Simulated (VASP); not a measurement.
# MgV2O6 (C2/m) in VASP: further runs

MgV2O6 is run at these levels: PBEsol; tasks: single point.

All numbers are computed with VASP 6.6.1; they aren't measurements. Logs are shortened: lines on timing, memory, paths and dates and some standing lists are left out, and cuts for length are marked.

## 1. The cell of the first run

It takes space group C2/m (No. 12, monoclinic). The conventional cell has a = 8.891 Å, b = 3.414 Å, c = 6.332 Å, α = 90.00°, β = 114.68°, γ = 90.00°. Mg (site symmetry 2/m) has 6 O at 1.93 to 2.12 Å within 2.6 Å. Within 2.3 Å of V (site symmetry m) lie 6 O at 1.66 to 2.20 Å. O (site symmetry m) has 2 V at 1.67 to 2.20 Å and 1 Mg at 1.93 Å within 2.3 Å. O (site symmetry m) has 3 V at 1.80 to 2.08 Å and 2 O at 2.33 Å within 2.4 Å. O (site symmetry m) has 1 V at 1.66 Å and 2 Mg at 2.12 Å within 2.2 Å.

## 2. Single point, PBEsol (9.70 Å³/atom)

INCAR reads:

```
SYSTEM = MgV2O6
PREC = Accurate
ENCUT = 520
EDIFF = 1E-6
ISMEAR = 0
SIGMA = 0.02
LREAL = .False.
LASPH = .True.
NELM = 100
ALGO = Normal
ISIF = 2
LWAVE = .False.
LCHARG = .False.
GGA = PS
NBANDS = 42
```

KPOINTS reads:

```
regular mesh
0
Gamma
  8 8 4
  0 0 0
```

POSCAR reads:

```
MgV2O6
1.0
    4.4445739020     -1.7068712413     -0.0951944455
    4.4445739020      1.7068712413     -0.0951944455
   -2.5206961339      0.0000000000      5.8089045650
Mg V O
1 2 6
Direct
    0.0000000000      0.0000000000      0.0000000000
    0.8168608077      0.8168608077      0.3517305247
    0.1831391923      0.1831391923      0.6482694753
    0.9839621398      0.9839621398      0.2945212286
    0.0160378602      0.0160378602      0.7054787714
    0.6888241316      0.6888241316      0.5613593088
    0.3111758684      0.3111758684      0.4386406912
    0.6563185554      0.6563185554      0.0935592335
    0.3436814446      0.3436814446      0.9064407665
```

Potentials or basis: VASP PAW PBE potentials, release 64 (Mg, V_sv, O).

Run with:

```console
> cat potpaw_PBE.64/Mg/POTCAR potpaw_PBE.64/V_sv/POTCAR potpaw_PBE.64/O/POTCAR > POTCAR
> mpirun -np 1 vasp_std > vasp.out
```

OUTCAR:

```text
SYSTEM = MgV2O6
   PREC = Accurate
   ENCUT = 520
   EDIFF = 1E-6
   ISMEAR = 0
   LREAL = .False.
   LASPH = .True.
   NELM = 100
   ISIF = 2
   GGA = PS

 ion  position               nearest neighbor table
   1  0.000  0.000  0.000-   4 1.93   5 1.93   8 2.12   8 2.12   9 2.12   9 2.12   3 3.25   2 3.25
                             3 3.25   2 3.25   2 3.26   3 3.26
   2  0.817  0.817  0.352-   8 1.66   4 1.67   7 1.80   7 1.80   6 2.08   5 2.20   1 3.25   1 3.25
                             1 3.26
   3  0.183  0.183  0.648-   9 1.66   5 1.67   6 1.80   6 1.80   7 2.08   4 2.20   1 3.25   1 3.25
                             1 3.26
   4  0.984  0.984  0.295-   2 1.67   1 1.93   3 2.20
   5  0.016  0.016  0.705-   3 1.67   1 1.93   2 2.20
   6  0.689  0.689  0.561-   3 1.80   3 1.80   2 2.08
   7  0.311  0.311  0.439-   2 1.80   2 1.80   3 2.08
   8  0.656  0.656  0.094-   2 1.66   1 2.12   1 2.12
   9  0.344  0.344  0.906-   3 1.66   1 2.12   1 2.12

  LATTYP: Found a base centered monoclinic cell.
 ALAT       =     8.8911864569
 B/A-ratio  =     0.3839467881
 C/A-ratio  =     0.7121930733
 COS(beta)  =    -0.4176255010

  Lattice vectors:

 A1 = (   4.4445739020,  -1.7068712413,  -0.0951944455)
 A2 = (   4.4445739020,   1.7068712413,  -0.0951944455)
 A3 = (  -2.5206961339,   0.0000000000,   5.8089045650)

Analysis of symmetry for initial positions (statically):
=====================================================================
 Subroutine PRICEL returns:
 Original cell was already a primitive cell.

 Routine SETGRP: Setting up the symmetry group for a
 base centered monoclinic supercell.

 Subroutine GETGRP returns: Found  4 space group operations
 (whereof  4 operations were pure point group operations)
 out of a pool of  4 trial point group operations.

The static configuration has the point symmetry C_2h.

Analysis of symmetry for dynamics (positions and initial velocities):
=====================================================================
 Subroutine PRICEL returns:
 Original cell was already a primitive cell.

 Routine SETGRP: Setting up the symmetry group for a
 base centered monoclinic supercell.

 Subroutine GETGRP returns: Found  4 space group operations
 (whereof  4 operations were pure point group operations)
 out of a pool of  4 trial point group operations.

The dynamic configuration has the point symmetry C_2h.

 Subroutine INISYM returns: Found  4 space group operations
 (whereof  4 operations are pure point group operations),
 and found     1 'primitive' translations

----------------------------------------------------------------------------------------

                                     Primitive cell

  volume of cell :      87.3172

  direct lattice vectors                    reciprocal lattice vectors
     4.444573902 -1.706871241 -0.095194446     0.113552089 -0.292933637  0.049274404
     4.444573902  1.706871241 -0.095194446     0.113552089  0.292933637  0.049274404
    -2.520696134  0.000000000  5.808904565     0.003721710  0.000000000  0.173764483

  length of vectors
     4.762006782  4.762006782  6.332241408     0.318012829  0.318012829  0.173804335

  position of ions in fractional coordinates (direct lattice)
     0.000000000  0.000000000  0.000000000
     0.816860808  0.816860808  0.351730525
     0.183139192  0.183139192  0.648269475
     0.983962140  0.983962140  0.294521229
     0.016037860  0.016037860  0.705478771
     0.688824132  0.688824132  0.561359309
     0.311175868  0.311175868  0.438640691
     0.656318555  0.656318555  0.093559234
     0.343681445  0.343681445  0.906440766

  ion indices of the primitive-cell ions
   primitive index   ion index
                 1           1
                 2           2
                 3           3
                 4           4
                 5           5
                 6           6
                 7           7
                 8           8
                 9           9

----------------------------------------------------------------------------------------

 KPOINTS: regular mesh

Automatic generation of k-mesh.
 Grid dimensions read from file:
 generate k-points for:    8    8    4

 Generating k-lattice:

  Cartesian coordinates                     Fractional coordinates (reciprocal lattice)
     0.014194011 -0.036616705  0.006159301     0.125000000 -0.000000000  0.000000000
     0.014194011  0.036616705  0.006159301    -0.000000000  0.125000000  0.000000000
     0.000930427  0.000000000  0.043441121     0.000000000  0.000000000  0.250000000

  Length of vectors
     0.039751604  0.039751604  0.043451084

  Shift w.r.t. Gamma in fractional coordinates (k-lattice)
     0.000000000  0.000000000  0.000000000

 Subroutine IBZKPT returns following result:
 ===========================================

 Found     78 irreducible k-points:

 Following reciprocal coordinates:
            Coordinates               Weight
[... 51 lines left out ...]
  Thomas-Fermi vector in A             =   2.590626
   LORBIT       =      0    0 simple, 1 ext, 2 COOP (PROOUT), +10 PAW based schemes
   GGA     = PS    functional components
   LHFCALC =     F    Hartree Fock is set to
   AEXX    =    0.0000 exact exchange contribution
   IVDW    =     0    specifies the selected vdW correction
   LEPSILON=     F    determine dielectric tensor
   LRPA    =     F    only Hartree local field effects (RPA)
 non-spin polarized calculation
 Gauss-broadening in eV      SIGMA  =   0.02
  energy-cutoff  :      520.00
  volume of cell :       87.32
 maximum number of plane-waves:      2374
   NGX = 17   NGY = 17   NGZ = 23

 number of electron      64.0000004 magnetization

 Free energy of the ion-electron system (eV)
  ---------------------------------------------------
  ext. energy  EPLUGINS =         0.00000000
  ---------------------------------------------------
  free energy    TOTEN  =       -74.05362260 eV

  energy without entropy =      -74.05362260  energy(sigma->0) =      -74.05362260

 E-fermi :   3.7525     XC(G=0): -11.6299

 val. band max:        3.5345647774   @ k =   0.5000   0.1250   0.2500
 cond. band min:       6.0171243845   @ k =   0.0000   0.0000   0.5000
 fundamental gap:      2.4825596071
 Fermi energy:         3.7524709833

 k-point     1 :       0.0000    0.0000    0.0000
  band No.  band energies     occupation
      1     -60.3027      2.00000
      2     -60.2814      2.00000
      3     -34.4636      2.00000
      4     -34.3847      2.00000
      5     -34.3622      2.00000
      6     -34.3047      2.00000
[... 34 lines left out ...]
     41       9.7726      0.00000
     42      10.0341      0.00000

 k-point     2 :       0.1250    0.0000    0.0000
  band No.  band energies     occupation
      1     -60.3014      2.00000
      2     -60.2814      2.00000
      3     -34.4632      2.00000
      4     -34.3866      2.00000
      5     -34.3606      2.00000
      6     -34.3258      2.00000
[... 34 lines left out ...]
     41       9.8048      0.00000
     42      10.2355      0.00000

 k-point     3 :       0.2500    0.0000    0.0000
  band No.  band energies     occupation
      1     -60.2980      2.00000
      2     -60.2817      2.00000
      3     -34.4623      2.00000
      4     -34.3971      2.00000
      5     -34.3659      2.00000
      6     -34.3568      2.00000
[... 34 lines left out ...]
     41       9.8853      0.00000
     42      10.4368      0.00000

 k-point     4 :       0.3750    0.0000    0.0000
  band No.  band energies     occupation
      1     -60.2941      2.00000
      2     -60.2825      2.00000
      3     -34.4618      2.00000
      4     -34.4188      2.00000
      5     -34.4017      2.00000
      6     -34.3534      2.00000
[... 844 lines left out ...]
     41       9.7130      0.00000
     42      10.0734      0.00000

 k-point    23 :       0.1250    0.0000    0.2500
  band No.  band energies     occupation
      1     -60.3013      2.00000
      2     -60.2814      2.00000
      3     -34.4631      2.00000
      4     -34.3859      2.00000
      5     -34.3613      2.00000
      6     -34.3259      2.00000
[... 34 lines left out ...]
     41       9.8549      0.00000
     42      10.2505      0.00000

 k-point    24 :       0.2500    0.0000    0.2500
  band No.  band energies     occupation
      1     -60.2980      2.00000
      2     -60.2817      2.00000
      3     -34.4622      2.00000
      4     -34.3970      2.00000
      5     -34.3658      2.00000
      6     -34.3574      2.00000
[... 34 lines left out ...]
     41       9.9935      0.00000
     42      10.4470      0.00000

 [... further k-points ...]
[... 5 lines left out ...]
  --------------------------------------------------------------------------------------
  -------------------------------------------------------------------------------------
  Total        9.6340023      9.2443419      9.4424458      0.0000000      0.0000000      0.1038105
  in kB      176.7736182    169.6237681    173.2587624      0.0000000      0.0000000      1.9048123
  external PRESSURE =     173.2187162 kB  Pullay stress =       0.0000000 kB

 VOLUME and BASIS-vectors are now :
 -----------------------------------------------------------------------------
  energy-cutoff  :      520.00
  volume of cell :       87.32
      direct lattice vectors                 reciprocal lattice vectors
     4.444573902 -1.706871241 -0.095194446     0.113552089 -0.292933637  0.049274404
     4.444573902  1.706871241 -0.095194446     0.113552089  0.292933637  0.049274404
    -2.520696134  0.000000000  5.808904565     0.003721710  0.000000000  0.173764483

 POSITION                                       TOTAL-FORCE (eV/Angst)
 -----------------------------------------------------------------------------------
      0.00000      0.00000      0.00000         0.000000     -0.000000     -0.000000
      6.37459      0.00000      1.88765        -0.057601      0.000000      0.190207
     -0.00614      0.00000      3.73087         0.057601      0.000000     -0.190207
      8.00419      0.00000      1.52351         0.188115      0.000000     -0.066586
     -1.63573      0.00000      4.09501        -0.188115      0.000000      0.066586
      4.70804      0.00000      3.12974         0.002802      0.000000     -0.020855
      1.66041      0.00000      2.48878        -0.002802      0.000000      0.020855
      5.59828      0.00000      0.41852        -0.111401      0.000000     -0.189747
      0.77017      0.00000      5.19999         0.111401      0.000000      0.189747
 -----------------------------------------------------------------------------------
    total drift:                               -0.000000     -0.000000      0.000000

  FREE ENERGIE OF THE ION-ELECTRON SYSTEM (eV)
  ---------------------------------------------------
  free  energy   TOTEN  =       -74.0536225967 eV

  energy  without entropy=      -74.0536225967  energy(sigma->0) =      -74.05362260
```

Run time: 3.1 min. Hardware: 1 thread of AMD EPYC 9R45 (Zen 5), shared host; peak memory 0.37 GiB.

Results:

```
Free energy            : -74.0536 eV
Pressure               : 17.3 GPa
Largest force          : 0.220 eV/Å
Band gap on the k mesh : 2.48 eV (least direct gap 2.55 eV)
```

Forces on the atoms (eV/Å):
```
Mg   0.000  0.000  0.000
V   -0.058  0.000  0.190
V    0.058  0.000 -0.190
O    0.188  0.000 -0.067
O   -0.188  0.000  0.067
O    0.003  0.000 -0.021
O   -0.003  0.000  0.021
O   -0.111  0.000 -0.190
O    0.111  0.000  0.190
```

Caveat: the cell stands under pressure; the PAW data sets were made with another functional, which shifts forces and pressure a little.

## 3. Single point, PBEsol (10.03 Å³/atom)

This run uses another cell than the first one, of 10.03 Å³/atom.

INCAR reads:

```
SYSTEM = MgV2O6
ALGO = Normal
EDIFF = 1E-7
ENCUT = 520
GGA = PS
ISIF = 2
ISMEAR = 0
LASPH = .True.
LCHARG = .False.
LREAL = .False.
LWAVE = .False.
NBANDS = 42
NELM = 80
PREC = Accurate
SIGMA = 0.02
```

KPOINTS reads:

```
k-points
0
Gamma
  8 8 4
  0 0 0
```

POSCAR reads:

```
MgV2O6
1.0
    4.4996574028     -1.7169259146     -0.0919442634
    4.4996574028      1.7169259146     -0.0919442634
   -2.5458260970      0.0000000000      5.8958507301
Mg V O
1 2 6
Direct
    0.0000000000      0.0000000000      0.0000000000
    0.8166624222      0.8166624222      0.3529419003
    0.1833375778      0.1833375778      0.6470580997
    0.9805770217      0.9805770217      0.2927943755
    0.0194229783      0.0194229783      0.7072056245
    0.6891497922      0.6891497922      0.5611673457
    0.3108502078      0.3108502078      0.4388326543
    0.6563327151      0.6563327151      0.1001589559
    0.3436672849      0.3436672849      0.8998410441
```

Potentials or basis: VASP PAW PBE potentials, release 64 (Mg, V_sv, O).

Run with:

```console
> cat potpaw_PBE.64/Mg/POTCAR potpaw_PBE.64/V_sv/POTCAR potpaw_PBE.64/O/POTCAR > POTCAR
> mpirun -np 1 vasp_std > vasp.out
```

It took 3.2 min on 1 thread of AMD EPYC 9R45 (Zen 5), shared host; peak memory 0.37 GiB.

Results (log left out):

| Quantity | Value |
| --- | --- |
| Free energy | -74.3105 eV |
| Pressure | 11.5 GPa |
| Largest force | 0.217 eV/Å |
| Band gap on the k mesh | 2.51 eV (least direct gap 2.55 eV) |

Forces on the atoms (eV/Å):
```
Mg   0.000  0.000  0.000
V   -0.058  0.000  0.193
V    0.058  0.000 -0.193
O    0.191  0.000 -0.071
O   -0.191  0.000  0.071
O    0.001  0.000 -0.020
O   -0.001  0.000  0.020
O   -0.112  0.000 -0.186
O    0.112  0.000  0.186
```

Stress tensor (GPa, compression positive):
```
11.88  0.00  0.17
 0.00 11.16  0.00
 0.17  0.00 11.45
```

Levels at points of the mesh, in eV from the valence-band top:
```tsv
k point	band 29	band 30	band 31	band 32	band 33	band 34	band 35	band 36
(0.00, 0.00, 0.00)	-1.04	-0.70	-0.64	-0.27	2.71	2.80	3.59	3.66
(0.50, 0.00, 0.00)	-0.78	-0.75	-0.75	-0.24	2.66	2.71	3.23	3.50
(0.50, 0.50, 0.00)	-1.11	-0.80	-0.40	-0.34	2.57	3.07	3.08	3.62
(0.00, 0.00, 0.50)	-1.19	-0.97	-0.78	-0.38	2.51	3.12	3.50	3.71
(0.50, 0.00, 0.50)	-1.04	-0.83	-0.52	-0.02	2.68	2.74	3.11	3.39
(0.50, 0.50, 0.50)	-1.18	-0.89	-0.65	-0.34	2.64	2.88	3.15	3.64
```

Caveat: the cell stands under pressure; the PAW data sets were made with another functional, which shifts forces and pressure a little.

## 4. Single point, PBEsol (10.36 Å³/atom)

This run uses another cell than the first one, of 10.36 Å³/atom.

INCAR reads:

```
PREC = Accurate ; ENCUT = 520
EDIFF = 1E-6 ; ISMEAR = 0
SIGMA = 0.02 ; LREAL = F
LASPH = T ; NELM = 100
ALGO = Normal ; ISIF = 2
LWAVE = F ; LCHARG = F
GGA = PS ; NBANDS = 42
```

KPOINTS reads:

```
regular mesh
0
Gamma
  8 8 4
```

POSCAR reads:

```
MgV2O6
1.0
    4.5510878660     -1.7249272530     -0.0857947447
    4.5510878660      1.7249272530     -0.0857947447
   -2.5649648192      0.0000000000      5.9889362377
Mg V O
1 2 6
Direct
    0.0000000000      0.0000000000      0.0000000000
    0.8158152945      0.8158152945      0.3531723716
    0.1841847055      0.1841847055      0.6468276284
    0.9767885944      0.9767885944      0.2906459246
    0.0232114056      0.0232114056      0.7093540754
    0.6894368099      0.6894368099      0.5610787641
    0.3105631901      0.3105631901      0.4389212359
    0.6560611176      0.6560611176      0.1060343230
    0.3439388824      0.3439388824      0.8939656770
```

Run with:

```console
> cat potpaw_PBE.64/Mg/POTCAR potpaw_PBE.64/V_sv/POTCAR potpaw_PBE.64/O/POTCAR > POTCAR
> mpirun -np 1 vasp_std > vasp.out
```

Wall time 3.1 min (1 thread of AMD EPYC 9R45 (Zen 5), shared host); peak memory 0.38 GiB.

The run converged. Its results:

| Item | Value |
| --- | --- |
| Free energy | -74.4680 eV |
| Pressure | 6.7 GPa |
| Largest force | 0.218 eV/Å |
| Band gap on the k mesh | 2.54 eV (least direct gap 2.56 eV) |

Forces on the atoms (eV/Å):
```
Mg   0.000  0.000  0.000
V   -0.048  0.000  0.197
V    0.048  0.000 -0.197
O    0.187  0.000 -0.073
O   -0.187  0.000  0.073
O    0.004  0.000 -0.022
O   -0.004  0.000  0.022
O   -0.114  0.000 -0.186
O    0.114  0.000  0.186
```

Stress tensor (GPa, compression positive):
```
7.07 0.00 0.17
0.00 6.44 0.00
0.17 0.00 6.66
```

Levels at points of the mesh, in eV from the valence-band top:
| k point | band 28 | band 29 | band 30 | band 31 | band 32 | band 33 | band 34 | band 35 | band 36 | band 37 |
| --- | --- | --- | --- | --- | --- | --- | --- | --- | --- | --- |
| (0.00, 0.00, 0.00) | -1.31 | -1.01 | -0.74 | -0.58 | -0.30 | 2.74 | 2.81 | 3.59 | 3.67 | 4.40 |
| (0.50, 0.00, 0.00) | -1.23 | -0.74 | -0.72 | -0.64 | -0.24 | 2.67 | 2.72 | 3.19 | 3.50 | 4.00 |
| (0.50, 0.50, 0.00) | -1.47 | -1.04 | -0.80 | -0.37 | -0.31 | 2.63 | 3.06 | 3.13 | 3.60 | 4.33 |
| (0.00, 0.00, 0.50) | -1.61 | -1.06 | -0.90 | -0.78 | -0.36 | 2.54 | 3.10 | 3.48 | 3.70 | 4.37 |
| (0.50, 0.00, 0.50) | -1.03 | -0.98 | -0.84 | -0.50 | 0.00 | 2.69 | 2.75 | 3.09 | 3.38 | 3.99 |
| (0.50, 0.50, 0.50) | -1.43 | -1.11 | -0.90 | -0.63 | -0.31 | 2.71 | 2.90 | 3.16 | 3.65 | 4.25 |

Caveat: the cell stands under pressure; the PAW data sets were made with another functional, which shifts forces and pressure a little. A k mesh can miss the band edges.

## 5. The runs side by side

```tsv
cell	gap on the mesh (eV)	pressure (GPa)	largest force (eV/Å)
a = 4.762, b = 4.762, c = 6.332 Å, angles 112.9, 112.9, 42.0°, 9 atoms, atomic positions A	2.48	17.3	0.22
a = 4.817, b = 4.817, c = 6.422 Å, angles 112.8, 112.8, 41.8°, 9 atoms, atomic positions B	2.51	11.5	0.22
a = 4.868, b = 4.868, c = 6.515 Å, angles 112.6, 112.6, 41.5°, 9 atoms, atomic positions C	2.54	6.7	0.22
```

Alike in all rows: task single point; level PBEsol; potentials or basis VASP PAW PBE potentials, release 64 (Mg, V_sv, O); no spin polarisation; k mesh 8 × 8 × 4; cutoff (eV) 520; smearing gaussian 0.02 eV.

Caveats: the cell stands under pressure; the PAW data sets were made with another functional, which shifts forces and pressure a little.

Absolute energies hang on the potentials; compare differences alone.
